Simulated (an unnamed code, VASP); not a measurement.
# Cross-check of ZnH2O2 between VASP and the unnamed code

One calculation is typed for both programs; each brings its own data sets. How far apart do they land? Of the first pair: The structure shown is the start of the unnamed-code relaxation below; VASP solves that cell, so the two are compared at the walk's first step.

Main program and level: unnamed code; plane waves, with VASP 6.6.1 beside it; PBE.

### Step 1. Set-up

The cell holds 5 atoms: 1 Zn, 2 O and 2 H. Its edges and angles: a = 3.376 Å, b = 3.376 Å, c = 31.558 Å, α = 90.0°, β = 90.0°, γ = 59.1°. Vacuum lies along c. The height across the vacuum is the one that the program set for its solve, not the one typed.

### Step 2. The unnamed code: relaxation, PBE

The unnamed code runs on its default PAW (the set named soft_2) files.

The two programs are compared at the cell with which this relaxation starts, whose forces are those of its first step.

The input, input.yaml:

```yaml
crystal:
  lattice:
    - [3.37562704, 0.0, 0.0]
    - [1.73204295, 2.89739283, 0.0]
    - [0.0, 0.0, 20.12061827]
  atoms:
    - { symbol: Zn, position: [0.31739198, 0.32824498, 0.5] }
    - { symbol: O, position: [0.0, 0.0, 0.55283719] }
    - { symbol: O, position: [0.64563695, 0.64563695, 0.44716281] }
    - { symbol: H, position: [0.09091684, 0.91059284, 0.59639944] }
    - { symbol: H, position: [0.73504411, 0.55472011, 0.40360056] }
  periodic: [true, true, false]
kpoints:
  mp_grid: { grid: [9, 9, 1] }
scf:
  occupations: { method: fermi_dirac, width: 0.05 }
hamiltonian:
  xc: pbe
  pseudopotentials: { kind: paw }
output:
  forces: true
  stress: true
relax:
  f_tol: 0.02
  max_steps: 50
  cell: {}
```

Launch:

```bash
dft run input.yaml --threads 4 --pin off --max-ram 8192MiB --backend cpu --events-out ev --progress --plain --runs-dir out
```

Numbers of over 12 decimals in the logs are rounded to 6 here.

What it wrote:

```text
Warning: crystal.periodic: the lattice vector that does not repeat stood 0.000° off the slab's normal, 20.121 Å along it as the deck builds it. The run solves the slab on a vector along the normal, 31.558 Å long, with every atom where it was (on the deck's vector they left 16.24 Å outside them, and the widest stretch free of ions among them is 1.06 Å). A fractional position that the run reports is one of the run's ce [...]
crystal.periodic: the lattice vector that does not repeat stood 0.000° off the slab's normal, 20.121 Å along it as the deck builds it. The run solves the slab on a vector along the normal, 31.558 Å long, with every atom where it was (on the deck's vector they left 16.24 Å outside them, and the widest stretch free of ions among them is 1.06 Å). A fractional position that the run reports is one of the run's cell, which [...]
Engine: dft, x86_64-unknown-linux-gnu
Pseudopotentials: kind: paw
Pseudopotential: Zn, paw, valence charge 12, recommended cutoff 420 eV (normal), Zn.paw
Pseudopotential: O, paw, valence charge 6, recommended cutoff 420 eV (normal), O.paw
Pseudopotential: H, paw, valence charge 1, recommended cutoff 420 eV (normal), H.paw
Functional definition: PBE
  parameter kappa = 0.804
  parameter beta = 0.066725
  exchange = pbe_x(kappa = kappa, mu = beta*pi^2/3)
  correlation = pbe_c(beta = beta)
Crystal: 5 atoms, lattice volume = 308.658 Å³
Basis set: ecut = 420 eV, 6097 PW (Γ), exchange–correlation on 48×48×432 points (8 copies of the dense FFT grid, shifted against one another)
Bands: 18, of which v1, the nominal top of the filled ones, is band 13 counted from 1 (12 counted from 0)
Symmetry: 2 space group operations
Space group: C2 (ITA 5), of the structure as read, at distance tolerance 6.8e-5 Å
k-points: 25 of 81 (time reversal used)
Non-local potential: Zn, projectors of the file, l = 0: 2, l = 1: 2, l = 2: 3, l = 3: 1
Non-local potential: O, projectors of the file, l = 0: 2, l = 1: 2, l = 2: 1
Non-local potential: H, projectors of the file, l = 0: 2, l = 1: 1
PAW form: soft (Blöchl's): semilocal exchange-correlation on the pseudo side does not see the compensation charge
PAW one-centre angular grid: Zn, 590 points (default); XC on 64 Gauss nodes
PAW one-centre angular grid: O, 110 points (default); XC on 64 Gauss nodes
PAW one-centre angular grid: H, 110 points (default); XC on 64 Gauss nodes
Initial density: superposition of atomic densities (neutral atoms: chi_scale 0, normalization atom), corrected by the library's trained network
Initial wavefunctions: pseudopotential atomic-orbital guess
[...]
SCF iter   4: F=—  HF=-4486.230539 eV  |F-HF|=—  |Δ(HF+E_count)|=   3.70e-7  Δρ=3.17e-5  dr2=2.27e-6  ethr=3.06e-8  ⟨swp⟩=2.0  Hψ=776  notcnv=0
SCF iter   5: F=-4486.230539 eV  HF=-4486.230539 eV  |F-HF|=2.30e-8  |Δ(HF+E_count)|=   3.51e-7  Δρ=7.46e-6  dr2=1.37e-7  ethr=5.72e-10  ⟨swp⟩=4.0  Hψ=2185  notcnv=0
SCF 6 converged in 5 iterations: F = -4486.230539 eV  dr2 = 1.37e-7
relax step   6: F+E_penalty+E_count = -4486.23053898 eV  Δ(F+E_penalty+E_count) = -9.490e-4 eV  max|allowed force component| = 1.397e-3 eV/Å  Δτ_max = 0.0054 Å  P = -0.017 N/m  Ω = 287.762 Å³  energy of the carried Pulay correction = +1.581e-2 eV  fix = [c, alpha, beta]  reactions: c -0.000 N/m; alpha -0.000, beta -0.000 N/m/rad  (5 SCF iters, dr2 threshold 1.49e-7 eV, accepted)
[...]
relax step   7: F+E_penalty+E_count = -4486.21915942 eV  Δ(F+E_penalty+E_count) = +1.138e-2 eV  max|allowed force component| = 4.338e-3 eV/Å  Δτ_max = 0.0000 Å  P = -0.204 N/m  Ω = 287.762 Å³  fix = [c, alpha, beta]  reactions: c -0.000 N/m; alpha -0.000, beta -0.000 N/m/rad  stress off target by 2.10e-1 N/m on what of the cell is left free  SCF on the basis re-selected at this cell (its energy is not comparable with the rows above)  (7 SCF iters)
[...]
relax step   8: F+E_penalty+E_count = -4486.22043528 eV  Δ(F+E_penalty+E_count) = -1.276e-3 eV  max|allowed force component| = 1.178e-4 eV/Å  Δτ_max = 0.0028 Å  P = -0.015 N/m  Ω = 286.554 Å³  energy of the carried Pulay correction = +1.001e-3 eV  fix = [c, alpha, beta]  reactions: c -0.000 N/m; alpha -0.000, beta -0.000 N/m/rad  (5 SCF iters, dr2 threshold 5.73e-8 eV, accepted)
[...]
relax step   9: F+E_penalty+E_count = -4486.21946692 eV  Δ(F+E_penalty+E_count) = +9.684e-4 eV  max|allowed force component| = 3.378e-4 eV/Å  Δτ_max = 0.0000 Å  P = -0.025 N/m  Ω = 286.554 Å³  fix = [c, alpha, beta]  reactions: c -0.000 N/m; alpha -0.000, beta -0.000 N/m/rad  stress off target by 2.82e-2 N/m on what of the cell is left free  SCF on the basis re-selected at this cell (its energy is not comparable with the rows above)  (6 SCF iters)
basis re-selected at this cell: Δ(F+E_penalty+E_count) = +9.684e-4 eV, ΔP = -0.010 N/m vs the last step (what re-selecting the basis moved, of the pressure what is left beyond the Pulay correction that the steps carried, after the strain that the cell walked since its last selection, with what the two solves' SCF thresholds leave and, on support functions, any second-order correction that the steps lacked; it is no m [...]
SCF converged after 6 iterations
Free energy (F): -4486.219467 eV
Harris-Foulkes:  -4486.219467 eV  (|F-HF|=2.73e-11)
Internal energy: -4486.219467 eV  (E = F + TS)
E sigma→0 (E₀):  -4486.219467 eV
Fermi energy:    -2.754017 eV
--- Per-component energies (eV) ---
  E_band       = -252.867091
  E_kinetic    = 508.552509
  E_local      = -48180.048622  (includes V_loc(G=0)·N_el)
  E_nonlocal   = 722.171058
  E_hartree    = 23719.759818
  E_xc         = -299.987515
  E_vxc        = -259.948246  (∫ρ·V_xc dr)
  E_paw        = -2153.237780  (= ΣΔE_a)
  E_vpaw       = -483.115188  (= ΣTr[D̂ρ^β])
  E_aug_tail   = 0.001903  (compensation charges beyond the density's cutoff)
  E_ewald      = 21196.569163
  E_smearing   = -0.000000  (= −TS)
  E_closure    = 0.000000  (closes the sum)
  Σ components = -4486.219467   (vs F -4486.219467, Δ=0.00e0)
--- Forces (eV/Å), atoms counted from 1 ---
  atom   1  Zn     0.00003501    -0.00006172     0.00000000
  atom   2  O     -0.00003696     0.00001835     0.00004700
  atom   3  O      0.00000322     0.00004114    -0.00004700
  atom   4  H     -0.00005858    -0.00003175     0.00033780
  atom   5  H      0.00005731     0.00003399    -0.00033780
  max |Σ_I F_I| component: 2.71e-9 eV/Å
--- 2D stress c σ (N/m, compression-positive) ---
       -0.023899       0.002454       0.000000
        0.002454      -0.026834      -0.000000
        0.000000      -0.000000      -0.000000
  P = ½ c Tr σ = -0.0254 N/m
--- Relaxed structure (7 steps of the walk, 7 accepted, 2 SCFs on fresh bases) ---
  F+E_penalty+E_count = -4486.21946692 eV   max|allowed force component| = 3.378e-4 eV/Å   (the final SCF, on the basis selected at the relaxed cell)
  cell:  # Å, volume = 286.5540 Å³
    - [3.237760, -0.024892, 0]
    - [1.639938, 2.791830, 0]
    - [0, 0, 31.558465]
  atoms:
    - { symbol: Zn, position: [0.357793, 0.287844, 0.318783] }
    - { symbol: O, position: [0.024472, -0.045488, 0.351349] }
    - { symbol: O, position: [0.691125, 0.621165, 0.286218] }
    - { symbol: H, position: [0.024527, 0.954564, 0.381994] }
    - { symbol: H, position: [0.691073, 0.621110, 0.255572] }
```

Elapsed: 14 s, on 4 threads of Intel Xeon 6975P-C (Granite Rapids), shared host; peak memory 0.66 GiB.

### Step 3. VASP: single point, PBE, start cell, pair 1

The same cell, functional, mesh and smearing now go to VASP, with its own data sets.

Lines of VASP's logs that name or quote its potential files are left out.

The input, INCAR:

```
SYSTEM = ZnH2O2
PREC = Accurate
ENCUT = 520
EDIFF = 1E-06
NELM = 120
ISMEAR = -1
SIGMA = 0.05
LREAL = .FALSE.
ALGO = Normal
GGA = PE
NBANDS = 19
LORBIT = 11
LWAVE = .FALSE.
LCHARG = .FALSE.
ISIF = 2
LDIPOL = .TRUE.
IDIPOL = 3
DIPOL = 0.5 0.5 0.319
LVHAR = .TRUE.
LASPH = .TRUE.
GGA_COMPAT = .FALSE.
EFERMI = MIDGAP
NELMDL = -8
KPAR = 2
```

The input, POSCAR:

```
ZnH2O2
1.0
    3.3756270000      0.0000000000      0.0000000000
    1.7320430000      2.8973930000      0.0000000000
    0.0000000000      0.0000000000     31.5584650000
Zn O H
1 2 2
Direct
    0.3173918224      0.3282450810      0.3187832171
    0.0000000000      0.0000000000      0.3524704386
    0.6456368040      0.6456369571      0.2850959956
    0.0909168096      0.9105927294      0.3802442546
    0.7350441901      0.5547200535      0.2573221796
```

The input, KPOINTS:

```
Automatic mesh
0
Gamma
9 9 1
0 0 0
```

The projector-augmented-wave data sets are Zn, O and H (PBE family, release 64).

Launch:

```bash
mpirun -np 2 vasp_std
```

What it wrote:

```text
[banner, memory and clock lines left out]
running    2 mpi-ranks, on    1 nodes
 distrk:  each k-point on    1 cores,    2 groups
 distr:  one band on    1 cores,    1 groups

 POSCAR found type information on POSCAR ZnO H
 POSCAR found :  3 types and       5 ions
 LDA part: xc-table for (Slater+PW92), standard interpolation
 POSCAR, INCAR and KPOINTS ok, starting setup
 FFT: planning ... GRIDC
 FFT: planning ... GRID_SOFT
 FFT: planning ... GRID
 WAVECAR not read
 entering main loop
       N       E                     dE             d eps       ncg     rms          rms(c)
DAV:   1     0.211774154948E+03    0.21177E+03   -0.99118E+03   966   0.103E+03
DAV:   2     0.950672061823E+01   -0.20227E+03   -0.19425E+03  1349   0.243E+02
DAV:   3    -0.261060788461E+02   -0.35613E+02   -0.35488E+02  1123   0.116E+02
DAV:   4    -0.270811406791E+02   -0.97506E+00   -0.97349E+00  1221   0.229E+01
DAV:   5    -0.270912199212E+02   -0.10079E-01   -0.10078E-01  1175   0.227E+00
DAV:   6    -0.270914025134E+02   -0.18259E-03   -0.18258E-03  1254   0.288E-01
DAV:   7    -0.270914070818E+02   -0.45684E-05   -0.45682E-05  1222   0.395E-02
DAV:   8    -0.270914072154E+02   -0.13359E-06   -0.13366E-06  1153   0.646E-03    0.121E+01
DAV:   9    -0.229957823611E+02    0.40956E+01   -0.12323E+01  1292   0.599E+01    0.571E+00
DAV:  10    -0.232150669652E+02   -0.21928E+00   -0.36899E+00  1115   0.128E+01    0.412E+00
DAV:  11    -0.232151749280E+02   -0.10796E-03   -0.17171E+00  1449   0.199E+01    0.222E+00
DAV:  12    -0.230537068995E+02    0.16147E+00   -0.81267E-01  1644   0.164E+01    0.258E-01
DAV:  13    -0.230521924625E+02    0.15144E-02   -0.54904E-02  1282   0.250E+00    0.187E-01
DAV:  14    -0.230451001081E+02    0.70924E-02   -0.13815E-02  1384   0.104E+00    0.142E-01
[...]
DAV:  21    -0.230471415554E+02   -0.27879E-03   -0.31564E-05  1204   0.503E-02    0.273E-03
DAV:  22    -0.230471939096E+02   -0.52354E-04   -0.34044E-06  1074   0.121E-02    0.221E-03
DAV:  23    -0.230472510818E+02   -0.57172E-04   -0.51977E-06   963   0.107E-02    0.133E-03
DAV:  24    -0.230472607993E+02   -0.97175E-05   -0.58242E-07   921   0.522E-03    0.577E-04
DAV:  25    -0.230472680071E+02   -0.72078E-05   -0.26537E-07   881   0.480E-03    0.228E-04
DAV:  26    -0.230472691667E+02   -0.11595E-05   -0.42788E-08   930   0.138E-03    0.204E-04
DAV:  27    -0.230472704098E+02   -0.12432E-05   -0.22651E-08   862   0.182E-03    0.180E-04
DAV:  28    -0.230472709078E+02   -0.49797E-06   -0.73883E-09   895   0.121E-03
   1 F= -.23047271E+02 E0= -.23047271E+02  d E =-.795468E-12
```

[end of part 1 of 2]

[Lines on the potential files, build, host, timing and source positions are cut from VASP's logs without a mark.]

[Logs are printed without paths, hosts, clocks, repeated set-up lines and the standing remarks that a program may print on its own settings, such as how far it seeks lower states.]

[Hosts, paths, dates, database ids (printed as entryN), source tags and the programs' standing remarks are cut or masked in the printed files.]

[VASP runs that did not converge can be left out without a line of their own.]
